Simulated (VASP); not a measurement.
# Al9HC in VASP: a series of runs

The runs below take Al9HC through single point, with PBEsol.

Program: VASP 6.6.1. These are calculated values, not measurements. Logs are shortened: lines on timing, memory, paths and dates and some standing lists are left out, and cuts for length are marked.

## Step 1: The cell of the first run

The cell holds a slab with vacuum, 11 atoms: a = 2.836 Å, b = 2.836 Å, c = 38.744 Å, α = 90.00°, β = 90.00°, γ = 120.00°.

## Step 2: Single point, PBEsol

File INCAR:

```
SYSTEM = Al9HC
PREC = Accurate ; ENCUT = 520
EDIFF = 1E-6 ; ISMEAR = 0
SIGMA = 0.1 ; LREAL = .False.
LASPH = .True. ; NELM = 80
ALGO = Normal ; ISIF = 2
LWAVE = .False. ; LCHARG = .False.
LDIPOL = .True. ; IDIPOL = 3
DIPOL = 0.5 0.5 0.514 ; GGA = PS
NBANDS = 27
```

File KPOINTS:

```
regular mesh
0
Gamma
  12 12 1
  0 0 0
```

File POSCAR:

```
Al9HC
1.0
    2.8362844918      0.0000000000      0.0000000000
   -1.4181422459      2.4562944222      0.0000000000
    0.0000000000      0.0000000000     38.7442989108
Al C H
9 1 1
Direct
    0.3333333333      0.6666666667      0.2193871160
    0.0000000000      0.0000000000      0.2795388656
    0.6666666667      0.3333333333      0.3396906151
    0.0000000000      0.0000000000      0.3998423647
    0.3333333333      0.6666666667      0.4594976104
    0.0000000000      0.0000000000      0.5191920385
    0.6666666667      0.3333333333      0.5795595419
    0.0000000000      0.0000000000      0.6396730490
    0.3333333333      0.6666666667      0.6983545569
    0.3333333333      0.6666666667      0.7473412597
    0.3333333333      0.6666666667      0.7756619590
```

Potentials or basis: VASP PAW PBE potentials, release 64 (Al, C, H).

Launch:

```bash
> cat potpaw_PBE.64/Al/POTCAR potpaw_PBE.64/C/POTCAR potpaw_PBE.64/H/POTCAR > POTCAR
> mpirun -np 1 vasp_std > vasp.out
```

OUTCAR:

```text
SYSTEM = Al9HC
   PREC = Accurate
   ENCUT = 520
   EDIFF = 1E-6
   ISMEAR = 0
   LREAL = .False.
   LASPH = .True.
   NELM = 80
   ISIF = 2
   GGA = PS

 ion  position               nearest neighbor table
   1  0.333  0.667  0.219-   2 2.85   2 2.85   2 2.85
   2  0.000  0.000  0.280-   3 2.85   3 2.85   3 2.85   1 2.85   1 2.85   1 2.85
   3  0.667  0.333  0.340-   2 2.85   2 2.85   2 2.85   4 2.85   4 2.85   4 2.85
   4  0.000  0.000  0.400-   5 2.83   5 2.83   5 2.83   3 2.85   3 2.85   3 2.85
   5  0.333  0.667  0.459-   4 2.83   4 2.83   4 2.83   6 2.83   6 2.83   6 2.83
   6  0.000  0.000  0.519-   5 2.83   5 2.83   5 2.83   7 2.86   7 2.86   7 2.86
   7  0.667  0.333  0.580-   8 2.85   8 2.85   8 2.85   6 2.86   6 2.86   6 2.86
   8  0.000  0.000  0.640-   9 2.80   9 2.80   9 2.80   7 2.85   7 2.85   7 2.85
   9  0.333  0.667  0.698-  10 1.90   8 2.80   8 2.80   8 2.80
  10  0.333  0.667  0.747-  11 1.10   9 1.90
  11  0.333  0.667  0.776-  10 1.10

  LATTYP: Found a hexagonal cell.
 ALAT       =     2.8362844918
 C/A-ratio  =    13.6602301436

  Lattice vectors:

 A1 = (   2.8362844918,   0.0000000000,   0.0000000000)
 A2 = (  -1.4181422459,   2.4562944222,   0.0000000000)
 A3 = (   0.0000000000,   0.0000000000,  38.7442989108)

Analysis of symmetry for initial positions (statically):
=====================================================================
 Subroutine PRICEL returns:
 Original cell was already a primitive cell.

 Routine SETGRP: Setting up the symmetry group for a
 hexagonal supercell.

 Subroutine GETGRP returns: Found  6 space group operations
 (whereof  6 operations were pure point group operations)
 out of a pool of 24 trial point group operations.

The static configuration has the point symmetry C_3v.

Analysis of symmetry for dynamics (positions and initial velocities):
=====================================================================
 Subroutine PRICEL returns:
 Original cell was already a primitive cell.

 Routine SETGRP: Setting up the symmetry group for a
 hexagonal supercell.

 Subroutine GETGRP returns: Found  6 space group operations
 (whereof  6 operations were pure point group operations)
 out of a pool of 24 trial point group operations.

The dynamic configuration has the point symmetry C_3v.

 Subroutine INISYM returns: Found  6 space group operations
 (whereof  6 operations are pure point group operations),
 and found     1 'primitive' translations

----------------------------------------------------------------------------------------

                                     Primitive cell

  volume of cell :     269.9218

  direct lattice vectors                    reciprocal lattice vectors
     2.836284492  0.000000000  0.000000000     0.352573941  0.203558660  0.000000000
    -1.418142246  2.456294422  0.000000000     0.000000000  0.407117319  0.000000000
     0.000000000  0.000000000 38.744298911     0.000000000  0.000000000  0.025810249

  length of vectors
     2.836284492  2.836284492 38.744298911     0.407117319  0.407117319  0.025810249

  position of ions in fractional coordinates (direct lattice)
     0.333333333  0.666666667  0.219387116
     0.000000000  0.000000000  0.279538866
     0.666666667  0.333333333  0.339690615
     0.000000000  0.000000000  0.399842365
     0.333333333  0.666666667  0.459497610
     0.000000000  0.000000000  0.519192039
     0.666666667  0.333333333  0.579559542
     0.000000000  0.000000000  0.639673049
     0.333333333  0.666666667  0.698354557
     0.333333333  0.666666667  0.747341260
     0.333333333  0.666666667  0.775661959

  ion indices of the primitive-cell ions
   primitive index   ion index
                 1           1
                 2           2
                 3           3
                 4           4
                 5           5
                 6           6
                 7           7
                 8           8
                 9           9
                10          10
                11          11

----------------------------------------------------------------------------------------

 KPOINTS: regular mesh

Automatic generation of k-mesh.
 Grid dimensions read from file:
 generate k-points for:   12   12    1

 Generating k-lattice:

  Cartesian coordinates                     Fractional coordinates (reciprocal lattice)
     0.029381162  0.016963222  0.000000000     0.083333333  0.000000000  0.000000000
     0.000000000  0.033926443  0.000000000     0.000000000  0.083333333  0.000000000
     0.000000000  0.000000000  0.025810249     0.000000000  0.000000000  1.000000000

  Length of vectors
     0.033926443  0.033926443  0.025810249

  Shift w.r.t. Gamma in fractional coordinates (k-lattice)
     0.000000000  0.000000000  0.000000000

 Subroutine IBZKPT returns following result:
 ===========================================

 Found     19 irreducible k-points:

 Following reciprocal coordinates:
            Coordinates               Weight
  0.000000  0.000000  0.000000      1.000000
  0.083333  0.000000  0.000000      6.000000
  0.166667 -0.000000  0.000000      6.000000
  0.250000  0.000000  0.000000      6.000000
  0.333333 -0.000000  0.000000      6.000000
  0.416667 -0.000000  0.000000      6.000000
[... 11 lines left out ...]
  0.333333  0.250000  0.000000     12.000000
  0.333333  0.333333  0.000000      2.000000
   k-points           NKPTS =     19   k-points in BZ     NKDIM =     19   number of bands    NBANDS=     27
   number of dos      NEDOS =    301   number of ions     NIONS =     11
   total plane-waves  NPLWV = 165888
   dimension x,y,z NGX =    24 NGY =   24 NGZ =  288
   dimension x,y,z NGXF=    48 NGYF=   48 NGZF=  576
   ions per type =               9   1   1
   NGX,Y,Z   is equivalent  to a cutoff of  14.07, 14.07, 12.36 a.u.
   NGXF,Y,Z  is equivalent  to a cutoff of  28.13, 28.13, 24.72 a.u.
 SYSTEM =  Al9HC
   PREC   = accura    normal or accurate (medium, high low for compatibility)
   ISTART =      0    job   : 0-new  1-cont  2-samecut
   ICHARG =      2    charge: 1-file 2-atom 10-const
   ISPIN  =      1    spin polarized calculation?
   LNONCOLLINEAR =      F non collinear calculations
   LSORBIT =      F    spin-orbit coupling
   LASPH  =      T    aspherical Exc in radial PAW
   ENCUT  =  520.0 eV  38.22 Ry    6.18 a.u.   5.27  5.27 72.04*2*pi/ulx,y,z
   NELM   =     80;   NELMIN=  2; NELMDL= -5     # of ELM steps
   EDIFF  = 0.1E-05   stopping-criterion for ELM
   LREAL  =      F    real-space projection
   EDIFFG = 0.1E-04   stopping-criterion for IOM
   NSW    =      0    number of steps for IOM
   IBRION =     -1    ionic relax: 0-MD 1-quasi-New 2-CG
   NFREE  =      0    steps in history (QN), initial steepest desc. (CG)
   ISIF   =      2    stress and relaxation
   ISYM   =      2    0-nonsym 1-usesym 2-fastsym
   POTIM  = 0.5000    time-step for ionic-motion
   TEBEG  =    0.0;   TEEND  =   0.0 temperature during run
   PSTRESS=    0.0 pullay stress
   NELECT =      32.0000    total number of electrons
   NUPDOWN=      -1.0000    fix difference up-down
   EMIN   =  10.00;   EMAX   =-10.00  energy-range for DOS
   EFERMI =   0.00;   METHOD = LEGACY
   ISMEAR =     0;   SIGMA  =   0.10  broadening in eV -4-tet -1-fermi 0-gaus
   EFERMI_NEDOS =   21; number of points for ismear=-14 and -15
   IALGO  =     38    algorithm
   IMIX   =      4    mixing-type and parameters
     AMIX     =   0.40;   BMIX     =  1.00
     AMIX_MAG =   1.60;   BMIX_MAG =  1.00
  volume/ion in A,a.u.               =      24.54       165.59
  Fermi-wavevector in a.u.,A,eV,Ry     =   0.804227  1.519769  8.799997  0.646782
  Thomas-Fermi vector in A             =   1.912244
   LORBIT       =      0    0 simple, 1 ext, 2 COOP (PROOUT), +10 PAW based schemes
   GGA     = PS    functional components
   LHFCALC =     F    Hartree Fock is set to
   AEXX    =    0.0000 exact exchange contribution
   IVDW    =     0    specifies the selected vdW correction
   LEPSILON=     F    determine dielectric tensor
   LRPA    =     F    only Hartree local field effects (RPA)
 non-spin polarized calculation
 Gauss-broadening in eV      SIGMA  =   0.10
  energy-cutoff  :      520.00
  volume of cell :      269.92
 maximum number of plane-waves:      7321
 NGX is ok and might be reduce to    24
   NGX = 11   NGY = 11   NGZ =145

 dipolmoment           0.000000      0.000000      0.831497 electrons x Angstroem

 number of electron      31.9999999 magnetization

 dipolmoment           0.000000      0.000000     -0.033943 electrons x Angstroem

 Free energy of the ion-electron system (eV)
  ---------------------------------------------------
  ext. energy  EPLUGINS =         0.00000000
  ---------------------------------------------------
  free energy    TOTEN  =       -45.75221949 eV

  energy without entropy =      -45.72435192  energy(sigma->0) =      -45.73828570

 E-fermi :   3.0207     XC(G=0):  -6.5836

 val. band max:        2.9812815476   @ k =   0.3333   0.0833   0.0000
 cond. band min:       3.0239366876   @ k =   0.1667   0.1667   0.0000
 fundamental gap:      0.0426551400
 Fermi energy:         3.0206854007

 k-point     1 :       0.0000    0.0000    0.0000
  band No.  band energies     occupation
      1      -9.8549      2.00000
      2      -8.1414      2.00000
      3      -7.8866      2.00000
      4      -7.5189      2.00000
      5      -6.9876      2.00000
      6      -6.3187      2.00000
[... 19 lines left out ...]
     26      11.0484      0.00000
     27      11.7050      0.00000

 k-point     2 :       0.0833    0.0000    0.0000
  band No.  band energies     occupation
      1      -9.7415      2.00000
      2      -7.9717      2.00000
      3      -7.7178      2.00000
      4      -7.3514      2.00000
      5      -6.8217      2.00000
      6      -6.1552      2.00000
[... 19 lines left out ...]
     26      11.0869      0.00000
     27      11.3113      0.00000

 k-point     3 :       0.1667   -0.0000    0.0000
  band No.  band energies     occupation
      1      -9.4123      2.00000
      2      -7.4638      2.00000
      3      -7.2128      2.00000
      4      -6.8505      2.00000
      5      -6.3258      2.00000
      6      -5.6677      2.00000
[... 19 lines left out ...]
     26       8.8858      0.00000
     27       9.3160      0.00000

 k-point     4 :       0.2500    0.0000    0.0000
  band No.  band energies     occupation
      1      -8.9054      2.00000
      2      -6.6215      2.00000
      3      -6.3758      2.00000
      4      -6.0211      2.00000
      5      -5.5067      2.00000
      6      -4.8669      2.00000
[... 19 lines left out ...]
     26       7.9634      0.00000
     27       8.5093      0.00000
[... 366 lines left out ...]
      4      -3.1353      2.00000
      5      -2.7171      2.00000
      6      -2.2118      2.00000
[... 19 lines left out ...]
     26       5.1434      0.00000
     27       5.3846      0.00000

 k-point    18 :       0.3333    0.2500    0.0000
  band No.  band energies     occupation
      1      -7.3168      2.00000
      2      -2.2221      2.00000
      3      -1.9613      2.00000
      4      -1.6950      2.00000
      5      -1.3365      2.00000
      6      -0.8602      2.00000
[... 19 lines left out ...]
     26       4.5913      0.00000
     27       5.1874      0.00000

 k-point    19 :       0.3333    0.3333    0.0000
  band No.  band energies     occupation
      1      -7.2118      2.00000
      2      -1.8523      2.00000
      3      -0.3263      2.00000
      4      -0.2144      2.00000
      5      -0.1789      2.00000
      6      -0.1402      2.00000
[... 19 lines left out ...]
     26       4.5921      0.00000
     27       4.8258      0.00000

------------------------ aborting loop because EDIFF is reached ----------------------------------------

 vacuum level on the upper side and lower side of the slab       (xc-potential included)        -0.782         0.106

  FORCE on cell =-STRESS in cart. coord.  units (eV):
  Direction    XX          YY          ZZ          XY          YZ          ZX
  --------------------------------------------------------------------------------------
  -------------------------------------------------------------------------------------
  Total       -1.5196183     -1.5196183     -0.2700448      0.0000000      0.0000000      0.0000000
  in kB       -9.0200113     -9.0200113     -1.6029075      0.0000000      0.0000000      0.0000000
  external PRESSURE =      -6.5476433 kB  Pullay stress =       0.0000000 kB

 VOLUME and BASIS-vectors are now :
 -----------------------------------------------------------------------------
  energy-cutoff  :      520.00
  volume of cell :      269.92
      direct lattice vectors                 reciprocal lattice vectors
     2.836284492  0.000000000  0.000000000     0.352573941  0.203558660  0.000000000
    -1.418142246  2.456294422  0.000000000     0.000000000  0.407117319  0.000000000
     0.000000000  0.000000000 38.744298911     0.000000000  0.000000000  0.025810249

 POSITION                                       TOTAL-FORCE (eV/Angst)
 -----------------------------------------------------------------------------------
     -0.00000      1.63753      8.50000        -0.000000      0.000000     -0.003760
      0.00000      0.00000     10.83054         0.000000     -0.000000      0.086899
      1.41814      0.81876     13.16107         0.000000     -0.000000     -0.035886
      0.00000      0.00000     15.49161        -0.000000     -0.000000     -0.043664
     -0.00000      1.63753     17.80291        -0.000000     -0.000000      0.003994
      0.00000      0.00000     20.11573        -0.000000     -0.000000     -0.012309
      1.41814      0.81876     22.45463         0.000000     -0.000000      0.016674
      0.00000      0.00000     24.78368        -0.000000     -0.000000     -0.013303
     -0.00000      1.63753     27.05726         0.000000      0.000000     -0.025687
     -0.00000      1.63753     28.95521         0.000000     -0.000000      0.003307
     -0.00000      1.63753     30.05248         0.000000      0.000000      0.023735
 -----------------------------------------------------------------------------------
    total drift:                                0.000000     -0.000000      0.002407

  FREE ENERGIE OF THE ION-ELECTRON SYSTEM (eV)
  ---------------------------------------------------
  free  energy   TOTEN  =       -45.7522194940 eV

  energy  without entropy=      -45.7243519154  energy(sigma->0) =      -45.73828570

 vacuum level on the upper side and lower side of the slab         5.954         6.889
```

Run time: 4.2 min. Hardware: 1 thread of Intel Xeon 6975P-C (Granite Rapids), shared host; peak memory 0.44 GiB.

What came out:

* Free energy: -45.7522 eV
* Largest force: 0.087 eV/Å
* Band gap on the k mesh: zero (bands 16 and 17 overlap by 3.77 eV)

Forces on the atoms (eV/Å):
```
Al   0.000  0.000 -0.004
Al   0.000  0.000  0.087
Al   0.000  0.000 -0.036
Al   0.000  0.000 -0.044
Al   0.000  0.000  0.004
Al   0.000  0.000 -0.012
Al   0.000  0.000  0.017
Al   0.000  0.000 -0.013
Al   0.000  0.000 -0.026
C    0.000  0.000  0.003
H    0.000  0.000  0.024
```

Levels at points of the mesh, in eV from the Fermi level:
```
           k point  band 13  band 14  band 15  band 16  band 17  band 18  band 19  band 20
(0.00, 0.00, 0.00)    -1.77    -0.24     1.32     2.46     2.63     2.63     2.99     3.47
(0.50, 0.00, 0.00)    -2.96    -2.46    -2.27    -1.60    -1.09    -0.32    -0.14     1.01
```

Caveat: the PAW data sets were made with another functional, which shifts forces and pressure a little.

## Step 3: Single point, PBEsol

File INCAR:

```
SYSTEM = Al9HC
PREC = Accurate
ENCUT = 520
EDIFF = 1E-6
ISMEAR = 0
SIGMA = 0.1
LREAL = .FALSE.
LASPH = .TRUE.
NELM = 60
ALGO = Normal
ISIF = 2
LWAVE = .FALSE.
LCHARG = .FALSE.
LDIPOL = .TRUE.
IDIPOL = 3
DIPOL = 0.5 0.5 0.511
GGA = PS
NBANDS = 27
```

File KPOINTS:

```
regular mesh
0
G
  12 12 1
  0 0 0
```

File POSCAR:

```
Al9HC
1.0
    2.8362844918      0.0000000000      0.0000000000
   -1.4181422459      2.4562944222      0.0000000000
    0.0000000000      0.0000000000     38.7442989108
Al C H
9 1 1
Direct
    0.3333333333      0.6666666667      0.2193871160
    0.0000000000      0.0000000000      0.2795388656
    0.6666666667      0.3333333333      0.3396906151
    0.0000000000      0.0000000000      0.3998423647
    0.3333333333      0.6666666667      0.4594323310
    0.0000000000      0.0000000000      0.5195190043
    0.6666666667      0.3333333333      0.5797813953
    0.0000000000      0.0000000000      0.6391473204
    0.3333333333      0.6666666667      0.7001705784
    0.0000000000      0.0000000000      0.7277301612
    0.0000000000      0.0000000000      0.7560621380
```

Potentials or basis: VASP PAW PBE potentials, release 64 (Al, C, H).

Launch:

```bash
> cat potpaw_PBE.64/Al/POTCAR potpaw_PBE.64/C/POTCAR potpaw_PBE.64/H/POTCAR > POTCAR
> mpirun -np 1 vasp_std > vasp.out
```

Wall time 5.7 min (1 thread of Intel Xeon 6975P-C (Granite Rapids), shared host); peak memory 0.48 GiB.

It converged, with:

```yaml
Free_energy: -47.1694 eV
Largest_force: 0.071 eV/Å
Band_gap_on_the_k_mesh: zero (bands 16 and 17 overlap by 3.01 eV)
```

Forces on the atoms (eV/Å):
```
Al   0.000  0.000 -0.027
Al   0.000  0.000  0.071
Al   0.000  0.000 -0.048
Al   0.000  0.000  0.009
Al   0.000  0.000  0.001
Al   0.000  0.000 -0.001
Al   0.000  0.000 -0.004
Al   0.000  0.000 -0.002
Al   0.000  0.000 -0.013
C    0.000  0.000 -0.002
H    0.000  0.000  0.016
```

Levels at points of the mesh, in eV from the Fermi level:
| k point | band 12 | band 13 | band 14 | band 15 | band 16 | band 17 | band 18 | band 19 |
| --- | --- | --- | --- | --- | --- | --- | --- | --- |
| (0.00, 0.00, 0.00) | -2.77 | -1.22 | 0.40 | 1.61 | 1.61 | 1.97 | 2.93 | 3.52 |
| (0.50, 0.00, 0.00) | -3.05 | -2.95 | -2.21 | -2.20 | -1.08 | -1.02 | -0.04 | -0.01 |

Caveat: the PAW data sets were made with another functional, which shifts forces and pressure a little.
